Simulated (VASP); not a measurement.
# SrSiGe (P-6m2) in VASP: single point with PBEsol+D3(BJ)

Aim: the single point of SrSiGe with PBEsol+D3(BJ).

Program: VASP 6.6.1. These are calculated values, not measurements. Logs are shortened: lines on timing, memory, paths and dates and some standing lists are left out, and cuts for length are marked.

### Step 1. The cell of the first run

Symmetry: P-6m2, No. 187, hexagonal system. The conventional cell has a = 4.334 Å, b = 4.334 Å, c = 4.532 Å, α = 90.00°, β = 90.00°, γ = 120.00°. Within 4.6 Å of Sr (site symmetry -6m2) lie 6 Si at 3.38 Å and 6 Ge at 3.38 Å and 8 Sr at 4.33 to 4.53 Å. Si (site symmetry -6m2) has 3 Ge at 2.50 Å and 6 Sr at 3.38 Å within 3.4 Å. Ge (site symmetry -6m2) has 3 Si at 2.50 Å and 6 Sr at 3.38 Å within 3.4 Å.

### Step 2. Single point, PBEsol+D3(BJ)

INCAR reads:

```
SYSTEM = SrSiGe
PREC = Accurate ; ENCUT = 500
EDIFF = 1E-6 ; ISMEAR = 1
SIGMA = 0.01 ; LREAL = .False.
LASPH = .True. ; NELM = 120
ALGO = Normal ; ISIF = 2
LWAVE = .False. ; LCHARG = .False.
GGA = PS ; IVDW = 12
NBANDS = 21 ; GGA_COMPAT = .False.
```

KPOINTS reads:

```
Automatic mesh
0
Gamma
  6 6 5
  0 0 0
```

POSCAR reads:

```
SrSiGe
1.0
    4.3342360000      0.0000000000      0.0000000000
   -2.1671180000      3.7535580000      0.0000000000
    0.0000000000      0.0000000000      4.5315480000
Sr Si Ge
1 1 1
Direct
    0.6666666667      0.3333333333      0.0000000000
    0.3333333333      0.6666666667      0.5000000000
    0.0000000000      0.0000000000      0.5000000000
```

Potentials or basis: VASP PAW PBE potentials, release 64 (Sr_sv, Si, Ge_d).

On the command line:

```bash
> cat potpaw_PBE.64/Sr_sv/POTCAR potpaw_PBE.64/Si/POTCAR potpaw_PBE.64/Ge_d/POTCAR > POTCAR
> mpirun -np 1 vasp_std > vasp.out
```

OUTCAR:

```text
SYSTEM = SrSiGe
   PREC = Accurate
   ENCUT = 500
   EDIFF = 1E-6
   ISMEAR = 1
   LREAL = .False.
   LASPH = .True.
   NELM = 120
   ISIF = 2
   GGA = PS
   IVDW = 12
 IVDW          = 12

 ion  position               nearest neighbor table
   1  0.667  0.333  0.000-   2 3.38   2 3.38   3 3.38   3 3.38   3 3.38   3 3.38   2 3.38   2 3.38
                             3 3.38   3 3.38   2 3.38   2 3.38
   2  0.333  0.667  0.500-   3 2.50   3 2.50   3 2.50   1 3.38   1 3.38   1 3.38   1 3.38   1 3.38
                             1 3.38
   3  0.000  0.000  0.500-   2 2.50   2 2.50   2 2.50   1 3.38   1 3.38   1 3.38   1 3.38   1 3.38
                             1 3.38

  LATTYP: Found a hexagonal cell.
 ALAT       =     4.3342360000
 C/A-ratio  =     1.0455240555

  Lattice vectors:

 A1 = (   4.3342360000,   0.0000000000,   0.0000000000)
 A2 = (  -2.1671180000,   3.7535580000,   0.0000000000)
 A3 = (   0.0000000000,   0.0000000000,   4.5315480000)

Analysis of symmetry for initial positions (statically):
=====================================================================
 Subroutine PRICEL returns:
 Original cell was already a primitive cell.

 Routine SETGRP: Setting up the symmetry group for a
 hexagonal supercell.

 Subroutine GETGRP returns: Found 12 space group operations
 (whereof 12 operations were pure point group operations)
 out of a pool of 24 trial point group operations.

The static configuration has the point symmetry D_3h.

Analysis of symmetry for dynamics (positions and initial velocities):
=====================================================================
 Subroutine PRICEL returns:
 Original cell was already a primitive cell.

 Routine SETGRP: Setting up the symmetry group for a
 hexagonal supercell.

 Subroutine GETGRP returns: Found 12 space group operations
 (whereof 12 operations were pure point group operations)
 out of a pool of 24 trial point group operations.

The dynamic configuration has the point symmetry D_3h.

 Subroutine INISYM returns: Found 12 space group operations
 (whereof 12 operations are pure point group operations),
 and found     1 'primitive' translations

----------------------------------------------------------------------------------------

                                     Primitive cell

  volume of cell :      73.7229

  direct lattice vectors                    reciprocal lattice vectors
     4.334236000  0.000000000  0.000000000     0.230721170  0.133206947  0.000000000
    -2.167118000  3.753558000  0.000000000     0.000000000  0.266413893  0.000000000
     0.000000000  0.000000000  4.531548000     0.000000000  0.000000000  0.220675142

  length of vectors
     4.334236000  4.334235583  4.531548000     0.266413868  0.266413893  0.220675142

  position of ions in fractional coordinates (direct lattice)
     0.666666667  0.333333333  0.000000000
     0.333333333  0.666666667  0.500000000
     0.000000000  0.000000000  0.500000000

  ion indices of the primitive-cell ions
   primitive index   ion index
                 1           1
                 2           2
                 3           3

----------------------------------------------------------------------------------------

 KPOINTS: Automatic mesh

Automatic generation of k-mesh.
 Grid dimensions read from file:
 generate k-points for:    6    6    5

 Generating k-lattice:

  Cartesian coordinates                     Fractional coordinates (reciprocal lattice)
     0.038453528  0.022201158  0.000000000     0.166666667 -0.000000000  0.000000000
     0.000000000  0.044402316  0.000000000     0.000000000  0.166666667  0.000000000
     0.000000000  0.000000000  0.044135028     0.000000000  0.000000000  0.200000000

  Length of vectors
     0.044402311  0.044402316  0.044135028

  Shift w.r.t. Gamma in fractional coordinates (k-lattice)
     0.000000000  0.000000000  0.000000000

 Subroutine IBZKPT returns following result:
 ===========================================

 Found     21 irreducible k-points:

 Following reciprocal coordinates:
            Coordinates               Weight
  0.000000  0.000000  0.000000      1.000000
  0.166667  0.000000  0.000000      6.000000
  0.333333  0.000000  0.000000      6.000000
  0.500000  0.000000  0.000000      3.000000
  0.166667  0.166667  0.000000      6.000000
  0.333333  0.166667  0.000000     12.000000
[... 13 lines left out ...]
  0.333333  0.166667  0.400000     24.000000
  0.333333  0.333333  0.400000      4.000000
   k-points           NKPTS =     21   k-points in BZ     NKDIM =     21   number of bands    NBANDS=     21
   number of dos      NEDOS =    301   number of ions     NIONS =      3
   total plane-waves  NPLWV =  36864
   dimension x,y,z NGX =    32 NGY =   32 NGZ =   36
   dimension x,y,z NGXF=    64 NGYF=   64 NGZF=   72
   ions per type =               1   1   1
   NGX,Y,Z   is equivalent  to a cutoff of  12.27, 12.27, 13.21 a.u.
   NGXF,Y,Z  is equivalent  to a cutoff of  24.55, 24.55, 26.41 a.u.
 SYSTEM =  SrSiGe
   PREC   = accura    normal or accurate (medium, high low for compatibility)
   ISTART =      0    job   : 0-new  1-cont  2-samecut
   ICHARG =      2    charge: 1-file 2-atom 10-const
   ISPIN  =      1    spin polarized calculation?
   LNONCOLLINEAR =      F non collinear calculations
   LSORBIT =      F    spin-orbit coupling
   LASPH  =      T    aspherical Exc in radial PAW
   ENCUT  =  500.0 eV  36.75 Ry    6.06 a.u.   7.90  7.90  8.26*2*pi/ulx,y,z
   NELM   =    120;   NELMIN=  2; NELMDL= -5     # of ELM steps
   EDIFF  = 0.1E-05   stopping-criterion for ELM
   LREAL  =      F    real-space projection
   EDIFFG = 0.1E-04   stopping-criterion for IOM
   NSW    =      0    number of steps for IOM
   IBRION =     -1    ionic relax: 0-MD 1-quasi-New 2-CG
   NFREE  =      0    steps in history (QN), initial steepest desc. (CG)
   ISIF   =      2    stress and relaxation
   ISYM   =      2    0-nonsym 1-usesym 2-fastsym
   POTIM  = 0.5000    time-step for ionic-motion
   TEBEG  =    0.0;   TEEND  =   0.0 temperature during run
   PSTRESS=    0.0 pullay stress
   NELECT =      28.0000    total number of electrons
   NUPDOWN=      -1.0000    fix difference up-down
   EMIN   =  10.00;   EMAX   =-10.00  energy-range for DOS
   EFERMI =   0.00;   METHOD = LEGACY
   ISMEAR =     1;   SIGMA  =   0.01  broadening in eV -4-tet -1-fermi 0-gaus
   EFERMI_NEDOS =   21; number of points for ismear=-14 and -15
   IALGO  =     38    algorithm
   IMIX   =      4    mixing-type and parameters
     AMIX     =   0.40;   BMIX     =  1.00
     AMIX_MAG =   1.60;   BMIX_MAG =  1.00
  volume/ion in A,a.u.               =      24.57       165.84
  Fermi-wavevector in a.u.,A,eV,Ry     =   1.185569  2.240400 19.123986  1.405573
  Thomas-Fermi vector in A             =   2.321760
   LORBIT       =      0    0 simple, 1 ext, 2 COOP (PROOUT), +10 PAW based schemes
   GGA     = PS    functional components
   LHFCALC =     F    Hartree Fock is set to
   AEXX    =    0.0000 exact exchange contribution
   IVDW    =    12    specifies the selected vdW correction
   LEPSILON=     F    determine dielectric tensor
   LRPA    =     F    only Hartree local field effects (RPA)
 non-spin polarized calculation
 Methfessel and Paxton  Order N= 1 SIGMA  =   0.01
  energy-cutoff  :      500.00
  volume of cell :       73.72
 maximum number of plane-waves:      1890
 NGX is ok and might be reduce to    32
   NGX = 15   NGY = 15   NGZ = 17

 number of electron      27.9999990 magnetization

 Free energy of the ion-electron system (eV)
  ---------------------------------------------------
  ext. energy  EPLUGINS =         0.00000000
  ---------------------------------------------------
  free energy    TOTEN  =       -13.76229580 eV

  energy without entropy =      -13.76211322  energy(sigma->0) =      -13.76223494

 E-fermi :   4.8329     XC(G=0):  -9.7749

 val. band max:        4.6768162271   @ k =   0.0000   0.0000   0.0000
 cond. band min:       4.8338567164   @ k =   0.3333   0.1667   0.0000
 fundamental gap:      0.1570404893
 Fermi energy:         4.8328666522

 k-point     1 :       0.0000    0.0000    0.0000
  band No.  band energies     occupation
      1     -30.5896      2.00000
      2     -19.8359      2.00000
      3     -19.8359      2.00000
      4     -19.7749      2.00000
      5     -19.7749      2.00000
      6     -19.7714      2.00000
[... 13 lines left out ...]
     20       8.8752      0.00000
     21       9.0945      0.00000

 k-point     2 :       0.1667    0.0000    0.0000
  band No.  band energies     occupation
      1     -30.5874      2.00000
      2     -19.8360      2.00000
      3     -19.8349      2.00000
      4     -19.7753      2.00000
      5     -19.7750      2.00000
      6     -19.7707      2.00000
[... 13 lines left out ...]
     20       8.7760      0.00000
     21       9.4206      0.00000

 k-point     3 :       0.3333    0.0000    0.0000
  band No.  band energies     occupation
      1     -30.5828      2.00000
      2     -19.8362      2.00000
      3     -19.8330      2.00000
      4     -19.7762      2.00000
      5     -19.7752      2.00000
      6     -19.7694      2.00000
[... 13 lines left out ...]
     20       8.6172      0.00000
     21      10.7573      0.00000
[... 385 lines left out ...]
 k-point    20 :       0.3333    0.1667    0.4000
  band No.  band energies     occupation
      1     -30.5781      2.00000
      2     -19.8359      2.00000
      3     -19.8326      2.00000
      4     -19.7765      2.00000
      5     -19.7757      2.00000
      6     -19.7676      2.00000
[... 13 lines left out ...]
     20      10.2536      0.00000
     21      10.3631      0.00000

 k-point    21 :       0.3333    0.3333    0.4000
  band No.  band energies     occupation
      1     -30.5770      2.00000
      2     -19.8349      2.00000
      3     -19.8333      2.00000
      4     -19.7767      2.00000
      5     -19.7756      2.00000
      6     -19.7673      2.00000
[... 13 lines left out ...]
     20       9.8019      0.00000
     21      10.6729      0.00000

------------------------ aborting loop because EDIFF is reached ----------------------------------------

 Edisp (eV)   -0.94875

 E8    (eV) :    -0.6657

  FORCE on cell =-STRESS in cart. coord.  units (eV):
  Direction    XX          YY          ZZ          XY          YZ          ZX
  --------------------------------------------------------------------------------------
  -------------------------------------------------------------------------------------
  Total      -2.07628    -2.07627    -1.53708     0.00000     0.00000     0.00000
  in kB     -45.12251   -45.12250   -33.40456     0.00000     0.00000     0.00000
  external pressure =      -41.22 kB  Pullay stress =        0.00 kB

 VOLUME and BASIS-vectors are now :
 -----------------------------------------------------------------------------
  energy-cutoff  :      500.00
  volume of cell :       73.72
      direct lattice vectors                 reciprocal lattice vectors
     4.334236000  0.000000000  0.000000000     0.230721170  0.133206947  0.000000000
    -2.167118000  3.753558000  0.000000000     0.000000000  0.266413893  0.000000000
     0.000000000  0.000000000  4.531548000     0.000000000  0.000000000  0.220675142

 POSITION                                       TOTAL-FORCE (eV/Angst)
 -----------------------------------------------------------------------------------
      2.16712      1.25119      0.00000        -0.000000     -0.000000      0.000000
     -0.00000      2.50237      2.26577         0.000000      0.000000      0.000000
      0.00000      0.00000      2.26577        -0.000000      0.000000      0.000000
 -----------------------------------------------------------------------------------
    total drift:                                0.000001     -0.000006      0.000000

  FREE ENERGIE OF THE ION-ELECTRON SYSTEM (eV)
  ---------------------------------------------------
  free  energy   TOTEN  =       -14.7110473680 eV

  energy  without entropy=      -14.7108647910  energy(sigma->0) =      -14.71098651
```

Wall time 16 s (1 thread of Intel Xeon Platinum 8375C at 2.90GHz (Ice Lake), shared host); peak memory 0.21 GiB.

What came out:

- Free energy: -14.7110 eV
- Pressure: -4.1 GPa
- Band gap on the k mesh: zero (bands 14 and 15 overlap by 0.94 eV)
- Dispersion energy per atom: -0.316 eV

Caveat: three body term missing; the cell stands under tension; the PAW data sets were made with another functional, which shifts forces and pressure a little.

The gap in the log of VASP goes by the Fermi energy; the results here count the filled bands.